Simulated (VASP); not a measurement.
# ZrSiRu (P-62m) in VASP: single point with r2SCAN

Aim: the single point of ZrSiRu with r2SCAN.

Program: VASP 6.6.1. These are calculated values, not measurements. Logs are shortened: lines on timing, memory, paths and dates and some standing lists are left out, and cuts for length are marked.

**1. Starting point**

Symmetry: P-62m, No. 189, hexagonal system. The conventional cell has a = 6.683 Å, b = 6.683 Å, c = 3.689 Å, α = 90.00°, β = 90.00°, γ = 120.00°. Zr (site symmetry m2m) has 5 Si at 2.73 to 2.77 Å and 6 Ru at 2.94 to 3.04 Å as nearest neighbours. Si (site symmetry -62m) has 6 Ru at 2.46 Å and 3 Zr at 2.77 Å as nearest neighbours. Si (site symmetry -6) is surrounded by 3 Ru at 2.58 Å and 6 Zr at 2.73 Å. Ru (site symmetry m2m) is surrounded by 4 Si at 2.46 to 2.58 Å and 2 Ru at 2.82 Å.

**2. Single point, r2SCAN**

Contents of POSCAR:

```
ZrSiRu
1.0
    6.6826647575      0.0000000000      0.0000000000
   -3.3413323787      5.7873574450      0.0000000000
    0.0000000000      0.0000000000      3.6889748913
Zr Si Ru
3 3 3
Direct
    0.5854694036      0.0000000000      0.5000000000
    0.4145305964      0.4145305964      0.5000000000
    0.0000000000      0.5854694036      0.5000000000
    0.0000000000      0.0000000000      0.5000000000
    0.3333333333      0.6666666667      0.0000000000
    0.6666666667      0.3333333333      0.0000000000
    0.2433966787      0.0000000000      0.0000000000
    0.7566033213      0.7566033213      0.0000000000
    0.0000000000      0.2433966787      0.0000000000
```

Contents of INCAR.step1:

```
SYSTEM = ZrSiRu
PREC     = Accurate       ! precision mode
ENCUT    = 520            ! plane-wave cutoff, eV
ISMEAR   = 0              ! smearing method
SIGMA    = 0.1            ! smearing width, eV
LREAL    = .FALSE.        ! projectors in reciprocal space
LASPH    = .TRUE.         ! aspherical terms in the spheres
NELM     = 100            ! most SCF steps
NBANDS   = 55             ! bands
GGA      = PE             ! functional
ALGO     = Normal         ! electronic algorithm
EDIFF    = 1E-4           ! SCF threshold, eV
LWAVE    = .TRUE.         ! write WAVECAR
LCHARG   = .FALSE.        ! write CHGCAR
```

Contents of INCAR.step2:

```
SYSTEM = ZrSiRu
PREC     = Accurate       ! precision mode
ENCUT    = 520            ! plane-wave cutoff, eV
EDIFF    = 1E-7           ! SCF threshold, eV
ISMEAR   = 0              ! smearing method
SIGMA    = 0.1            ! smearing width, eV
LREAL    = .FALSE.        ! projectors in reciprocal space
LASPH    = .TRUE.         ! aspherical terms in the spheres
NELM     = 100            ! most SCF steps
ALGO     = Normal         ! electronic algorithm
ISIF     = 2              ! what is computed and relaxed
LWAVE    = .FALSE.        ! write WAVECAR
LCHARG   = .FALSE.        ! write CHGCAR
METAGGA  = R2SCAN         ! meta-GGA
LMIXTAU  = .TRUE.       
NBANDS   = 55             ! bands
ISTART   = 1
```

Contents of KPOINTS:

```
Automatic mesh
0
G
  6 6 6
  0 0 0
```

Potentials or basis: VASP PAW PBE potentials, release 64 (Zr_sv, Si, Ru_pv).

Launch:

```sh
> cat potpaw_PBE.64/Zr_sv/POTCAR potpaw_PBE.64/Si/POTCAR potpaw_PBE.64/Ru_pv/POTCAR > POTCAR
> cp INCAR.step1 INCAR
> mpirun -np 1 vasp_std > vasp.out
> cp INCAR.step2 INCAR
> mpirun -np 1 vasp_std > vasp.out
```

OUTCAR:

```text
SYSTEM = ZrSiRu
   PREC = Accurate
   ENCUT = 520
   EDIFF = 1E-7
   ISMEAR = 0
   LREAL = .FALSE.
   LASPH = .TRUE.
   NELM = 100
   ISIF = 2
   METAGGA = R2SCAN
   ISTART = 1

 ion  position               nearest neighbor table
   1  0.585  0.000  0.500-   6 2.73   6 2.73   5 2.73   5 2.73   4 2.77   7 2.94   7 2.94   8 3.04
                             8 3.04   9 3.04   9 3.04   2 3.48   2 3.48   3 3.48   3 3.48
   2  0.415  0.415  0.500-   6 2.73   6 2.73   5 2.73   5 2.73   4 2.77   8 2.94   8 2.94   9 3.04
                             9 3.04   7 3.04   7 3.04   3 3.48   1 3.48   3 3.48   1 3.48
   3  0.000  0.585  0.500-   5 2.73   5 2.73   6 2.73   6 2.73   4 2.77   9 2.94   9 2.94   8 3.04
                             8 3.04   7 3.04   7 3.04   2 3.48   2 3.48   1 3.48   1 3.48
   4  0.000  0.000  0.500-   7 2.46   7 2.46   9 2.46   9 2.46   8 2.46   8 2.46   1 2.77   3 2.77
                             2 2.77
   5  0.333  0.667  0.000-   7 2.58   9 2.58   8 2.58   3 2.73   3 2.73   1 2.73   1 2.73   2 2.73
                             2 2.73
   6  0.667  0.333  0.000-   9 2.58   7 2.58   8 2.58   1 2.73   1 2.73   3 2.73   3 2.73   2 2.73
                             2 2.73
   7  0.243  0.000  0.000-   4 2.46   4 2.46   5 2.58   6 2.58   9 2.82   8 2.82   1 2.94   1 2.94
                             2 3.04   2 3.04   3 3.04   3 3.04
   8  0.757  0.757  0.000-   4 2.46   4 2.46   5 2.58   6 2.58   7 2.82   9 2.82   2 2.94   2 2.94
                             3 3.04   3 3.04   1 3.04   1 3.04
   9  0.000  0.243  0.000-   4 2.46   4 2.46   6 2.58   5 2.58   7 2.82   8 2.82   3 2.94   3 2.94
                             2 3.04   2 3.04   1 3.04   1 3.04

  LATTYP: Found a hexagonal cell.
 ALAT       =     6.6826647575
 C/A-ratio  =     0.5520215401

  Lattice vectors:

 A1 = (   6.6826647575,   0.0000000000,   0.0000000000)
 A2 = (  -3.3413323787,   5.7873574450,   0.0000000000)
 A3 = (   0.0000000000,   0.0000000000,   3.6889748913)

Analysis of symmetry for initial positions (statically):
=====================================================================
 Subroutine PRICEL returns:
 Original cell was already a primitive cell.

 Routine SETGRP: Setting up the symmetry group for a
 hexagonal supercell.

 Subroutine GETGRP returns: Found 12 space group operations
 (whereof 12 operations were pure point group operations)
 out of a pool of 24 trial point group operations.

The static configuration has the point symmetry D_3h.

Analysis of symmetry for dynamics (positions and initial velocities):
=====================================================================
 Subroutine PRICEL returns:
 Original cell was already a primitive cell.

 Routine SETGRP: Setting up the symmetry group for a
 hexagonal supercell.

 Subroutine GETGRP returns: Found 12 space group operations
 (whereof 12 operations were pure point group operations)
 out of a pool of 24 trial point group operations.

The dynamic configuration has the point symmetry D_3h.

 Subroutine INISYM returns: Found 12 space group operations
 (whereof 12 operations are pure point group operations),
 and found     1 'primitive' translations

----------------------------------------------------------------------------------------

                                     Primitive cell

  volume of cell :     142.6710

  direct lattice vectors                    reciprocal lattice vectors
     6.682664758  0.000000000  0.000000000     0.149640905  0.086395217  0.000000000
    -3.341332379  5.787357445  0.000000000     0.000000000  0.172790433  0.000000000
     0.000000000  0.000000000  3.688974891     0.000000000  0.000000000  0.271078017

  length of vectors
     6.682664758  6.682664758  3.688974891     0.172790433  0.172790433  0.271078017

  position of ions in fractional coordinates (direct lattice)
     0.585469404  0.000000000  0.500000000
     0.414530596  0.414530596  0.500000000
     0.000000000  0.585469404  0.500000000
     0.000000000  0.000000000  0.500000000
     0.333333333  0.666666667  0.000000000
     0.666666667  0.333333333  0.000000000
     0.243396679  0.000000000  0.000000000
     0.756603321  0.756603321  0.000000000
     0.000000000  0.243396679  0.000000000

  ion indices of the primitive-cell ions
   primitive index   ion index
                 1           1
                 2           2
                 3           3
                 4           4
                 5           5
                 6           6
                 7           7
                 8           8
                 9           9

----------------------------------------------------------------------------------------

 KPOINTS: Automatic mesh

Automatic generation of k-mesh.
 Grid dimensions read from file:
 generate k-points for:    6    6    6

 Generating k-lattice:

  Cartesian coordinates                     Fractional coordinates (reciprocal lattice)
     0.024940151  0.014399203  0.000000000     0.166666667  0.000000000  0.000000000
     0.000000000  0.028798406  0.000000000     0.000000000  0.166666667  0.000000000
     0.000000000  0.000000000  0.045179670     0.000000000  0.000000000  0.166666667

  Length of vectors
     0.028798406  0.028798406  0.045179670

  Shift w.r.t. Gamma in fractional coordinates (k-lattice)
     0.000000000  0.000000000  0.000000000

 Subroutine IBZKPT returns following result:
 ===========================================

 Found     28 irreducible k-points:

 Following reciprocal coordinates:
            Coordinates               Weight
  0.000000  0.000000  0.000000      1.000000
  0.166667  0.000000  0.000000      6.000000
  0.333333  0.000000  0.000000      6.000000
  0.500000  0.000000  0.000000      3.000000
  0.166667  0.166667  0.000000      6.000000
  0.333333  0.166667  0.000000     12.000000
[... 16 lines left out ...]
  0.166667  0.000000  0.500000      6.000000
  0.333333  0.000000  0.500000      6.000000
 [... further k-points ...]
   k-points           NKPTS =     28   k-points in BZ     NKDIM =     28   number of bands    NBANDS=     55
   number of dos      NEDOS =    301   number of ions     NIONS =      9
   total plane-waves  NPLWV =  70000
   dimension x,y,z NGX =    50 NGY =   50 NGZ =   28
   dimension x,y,z NGXF=   100 NGYF=  100 NGZF=   56
   ions per type =               3   3   3
   NGX,Y,Z   is equivalent  to a cutoff of  12.44, 12.44, 12.62 a.u.
   NGXF,Y,Z  is equivalent  to a cutoff of  24.88, 24.88, 25.24 a.u.
 SYSTEM =  ZrSiRu
   PREC   = accura    normal or accurate (medium, high low for compatibility)
   ISTART =      1    job   : 0-new  1-cont  2-samecut
   ICHARG =      0    charge: 1-file 2-atom 10-const
   ISPIN  =      1    spin polarized calculation?
   LNONCOLLINEAR =      F non collinear calculations
   LSORBIT =      F    spin-orbit coupling
   LASPH  =      T    aspherical Exc in radial PAW
   ENCUT  =  520.0 eV  38.22 Ry    6.18 a.u.  12.43 12.43  6.86*2*pi/ulx,y,z
   NELM   =    100;   NELMIN=  2; NELMDL=  0     # of ELM steps
   EDIFF  = 0.1E-06   stopping-criterion for ELM
   LREAL  =      F    real-space projection
   EDIFFG = 0.1E-05   stopping-criterion for IOM
   NSW    =      0    number of steps for IOM
   IBRION =     -1    ionic relax: 0-MD 1-quasi-New 2-CG
   NFREE  =      0    steps in history (QN), initial steepest desc. (CG)
   ISIF   =      2    stress and relaxation
   ISYM   =      2    0-nonsym 1-usesym 2-fastsym
   POTIM  = 0.5000    time-step for ionic-motion
   TEBEG  =    0.0;   TEEND  =   0.0 temperature during run
   PSTRESS=    0.0 pullay stress
   NELECT =      90.0000    total number of electrons
   NUPDOWN=      -1.0000    fix difference up-down
   EMIN   =  10.00;   EMAX   =-10.00  energy-range for DOS
   EFERMI =   0.00;   METHOD = LEGACY
   ISMEAR =     0;   SIGMA  =   0.10  broadening in eV -4-tet -1-fermi 0-gaus
   EFERMI_NEDOS =   21; number of points for ismear=-14 and -15
   IALGO  =     38    algorithm
   IMIX   =      4    mixing-type and parameters
     AMIX     =   0.40;   BMIX     =  1.00
     AMIX_MAG =   1.60;   BMIX_MAG =  1.00
  volume/ion in A,a.u.               =      15.85       106.98
  Fermi-wavevector in a.u.,A,eV,Ry     =   1.404032  2.653236 26.821257  1.971307
  Thomas-Fermi vector in A             =   2.526635
   LORBIT       =      0    0 simple, 1 ext, 2 COOP (PROOUT), +10 PAW based schemes
   METAGGA = R2SCAN    functional components
   LHFCALC =     F    Hartree Fock is set to
   AEXX    =    0.0000 exact exchange contribution
   IVDW    =     0    specifies the selected vdW correction
   LEPSILON=     F    determine dielectric tensor
   LRPA    =     F    only Hartree local field effects (RPA)
 non-spin polarized calculation
 Gauss-broadening in eV      SIGMA  =   0.10
  energy-cutoff  :      520.00
  volume of cell :      142.67
 maximum number of plane-waves:      3877
 NGX is ok and might be reduce to    50
   NGX = 25   NGY = 25   NGZ = 13

 number of electron      89.9999993 magnetization

 Free energy of the ion-electron system (eV)
  ---------------------------------------------------
  ext. energy  EPLUGINS =         0.00000000
  ---------------------------------------------------
  free energy    TOTEN  =      -179.87065992 eV

  energy without entropy =     -179.86196977  energy(sigma->0) =     -179.86631484

 E-fermi :  11.1227     XC(G=0): -13.2713

 val. band max:       11.0676540372   @ k =   0.3333   0.1667   0.0000
 cond. band min:      11.1257972153   @ k =   0.0000   0.0000   0.3333
 fundamental gap:      0.0581431781
 Fermi energy:        11.1227017110

 k-point     1 :       0.0000    0.0000    0.0000
  band No.  band energies     occupation
      1     -39.5531      2.00000
      2     -39.5250      2.00000
      3     -39.5250      2.00000
      4     -33.1380      2.00000
      5     -32.9613      2.00000
      6     -32.9613      2.00000
[... 47 lines left out ...]
     54      13.7280      0.00000
     55      14.0736      0.00000

 k-point     2 :       0.1667    0.0000    0.0000
  band No.  band energies     occupation
      1     -39.5515      2.00000
      2     -39.5267      2.00000
      3     -39.5249      2.00000
      4     -33.1377      2.00000
      5     -32.9621      2.00000
      6     -32.9618      2.00000
[... 47 lines left out ...]
     54      13.8877      0.00000
     55      13.9975      0.00000

 k-point     3 :       0.3333    0.0000    0.0000
  band No.  band energies     occupation
      1     -39.5474      2.00000
      2     -39.5310      2.00000
      3     -39.5246      2.00000
      4     -33.1369      2.00000
      5     -32.9636      2.00000
      6     -32.9627      2.00000
[... 1152 lines left out ...]
 k-point    23 :       0.1667    0.0000    0.5000
  band No.  band energies     occupation
      1     -39.5428      2.00000
      2     -39.5160      2.00000
      3     -39.5143      2.00000
      4     -33.1347      2.00000
      5     -32.9636      2.00000
      6     -32.9630      2.00000
[... 47 lines left out ...]
     54      13.8521      0.00000
     55      14.2937      0.00000

 k-point    24 :       0.3333    0.0000    0.5000
  band No.  band energies     occupation
      1     -39.5380      2.00000
      2     -39.5206      2.00000
      3     -39.5145      2.00000
      4     -33.1344      2.00000
      5     -32.9635      2.00000
      6     -32.9620      2.00000
[... 47 lines left out ...]
     54      14.0087      0.00000
     55      14.6478      0.00000

 [... further k-points ...]
[... 5 lines left out ...]
  --------------------------------------------------------------------------------------
  -------------------------------------------------------------------------------------
  Total        0.3771801      0.3771801      0.2139140      0.0000000      0.0000000     -0.0000000
  in kB        4.2356857      4.2356857      2.4022278      0.0000000      0.0000000     -0.0000000
  external PRESSURE =       3.6245331 kB  Pullay stress =       0.0000000 kB

 VOLUME and BASIS-vectors are now :
 -----------------------------------------------------------------------------
  energy-cutoff  :      520.00
  volume of cell :      142.67
      direct lattice vectors                 reciprocal lattice vectors
     6.682664758  0.000000000  0.000000000     0.149640905  0.086395217  0.000000000
    -3.341332379  5.787357445  0.000000000     0.000000000  0.172790433  0.000000000
     0.000000000  0.000000000  3.688974891     0.000000000  0.000000000  0.271078017

 POSITION                                       TOTAL-FORCE (eV/Angst)
 -----------------------------------------------------------------------------------
      3.91250      0.00000      1.84449        -0.017813     -0.000000      0.000000
      1.38508      2.39904      1.84449         0.008907      0.015427     -0.000000
     -1.95625      3.38832      1.84449         0.008907     -0.015427      0.000000
      0.00000      0.00000      1.84449        -0.000000     -0.000000     -0.000000
     -0.00000      3.85824      0.00000        -0.000000      0.000000     -0.000000
      3.34133      1.92912      0.00000        -0.000000     -0.000000     -0.000000
      1.62654      0.00000      0.00000         0.027667      0.000000     -0.000000
      2.52806      4.37873      0.00000        -0.013833     -0.023960      0.000000
     -0.81327      1.40862      0.00000        -0.013833      0.023960     -0.000000
 -----------------------------------------------------------------------------------
    total drift:                               -0.000015     -0.000026     -0.000000

  FREE ENERGIE OF THE ION-ELECTRON SYSTEM (eV)
  ---------------------------------------------------
  free  energy   TOTEN  =      -179.8706599206 eV

  energy  without entropy=     -179.8619697682  energy(sigma->0) =     -179.86631484
```

Wall time 9.1 min (1 thread of Intel Xeon 6975P-C (Granite Rapids), shared host); peak memory 0.39 GiB.

Results:

```yaml
Free_energy: -179.8707 eV
Pressure: 0.4 GPa
Largest_force: 0.028 eV/Å
Band_gap_on_the_k_mesh: none (metal or under the smearing width)
```

Forces on the atoms (eV/Å):
```
Zr  -0.018  0.000  0.000
Zr   0.009  0.015  0.000
Zr   0.009 -0.015  0.000
Si   0.000  0.000  0.000
Si   0.000  0.000  0.000
Si   0.000  0.000  0.000
Ru   0.028  0.000  0.000
Ru  -0.014 -0.024  0.000
Ru  -0.014  0.024  0.000
```

Stress tensor (GPa, compression positive):
```
0.42 0.00 0.00
0.00 0.42 0.00
0.00 0.00 0.24
```

Levels at points of the mesh, in eV from the Fermi level:
```tsv
k point	band 42	band 43	band 44	band 45	band 46	band 47	band 48	band 49
(0.00, 0.00, 0.00)	-1.69	-0.26	0.11	0.23	0.23	0.43	0.56	1.14
(0.50, 0.00, 0.00)	-1.26	-1.12	-0.95	-0.27	0.05	0.56	0.67	1.22
(0.00, 0.00, 0.50)	-1.25	-1.18	-0.99	-0.99	-0.51	-0.51	0.71	1.46
(0.50, 0.00, 0.50)	-1.63	-1.41	-1.28	-1.17	-0.70	-0.64	0.69	1.73
```

Caveat: the PAW data sets were made with another functional, which shifts forces and pressure a little.
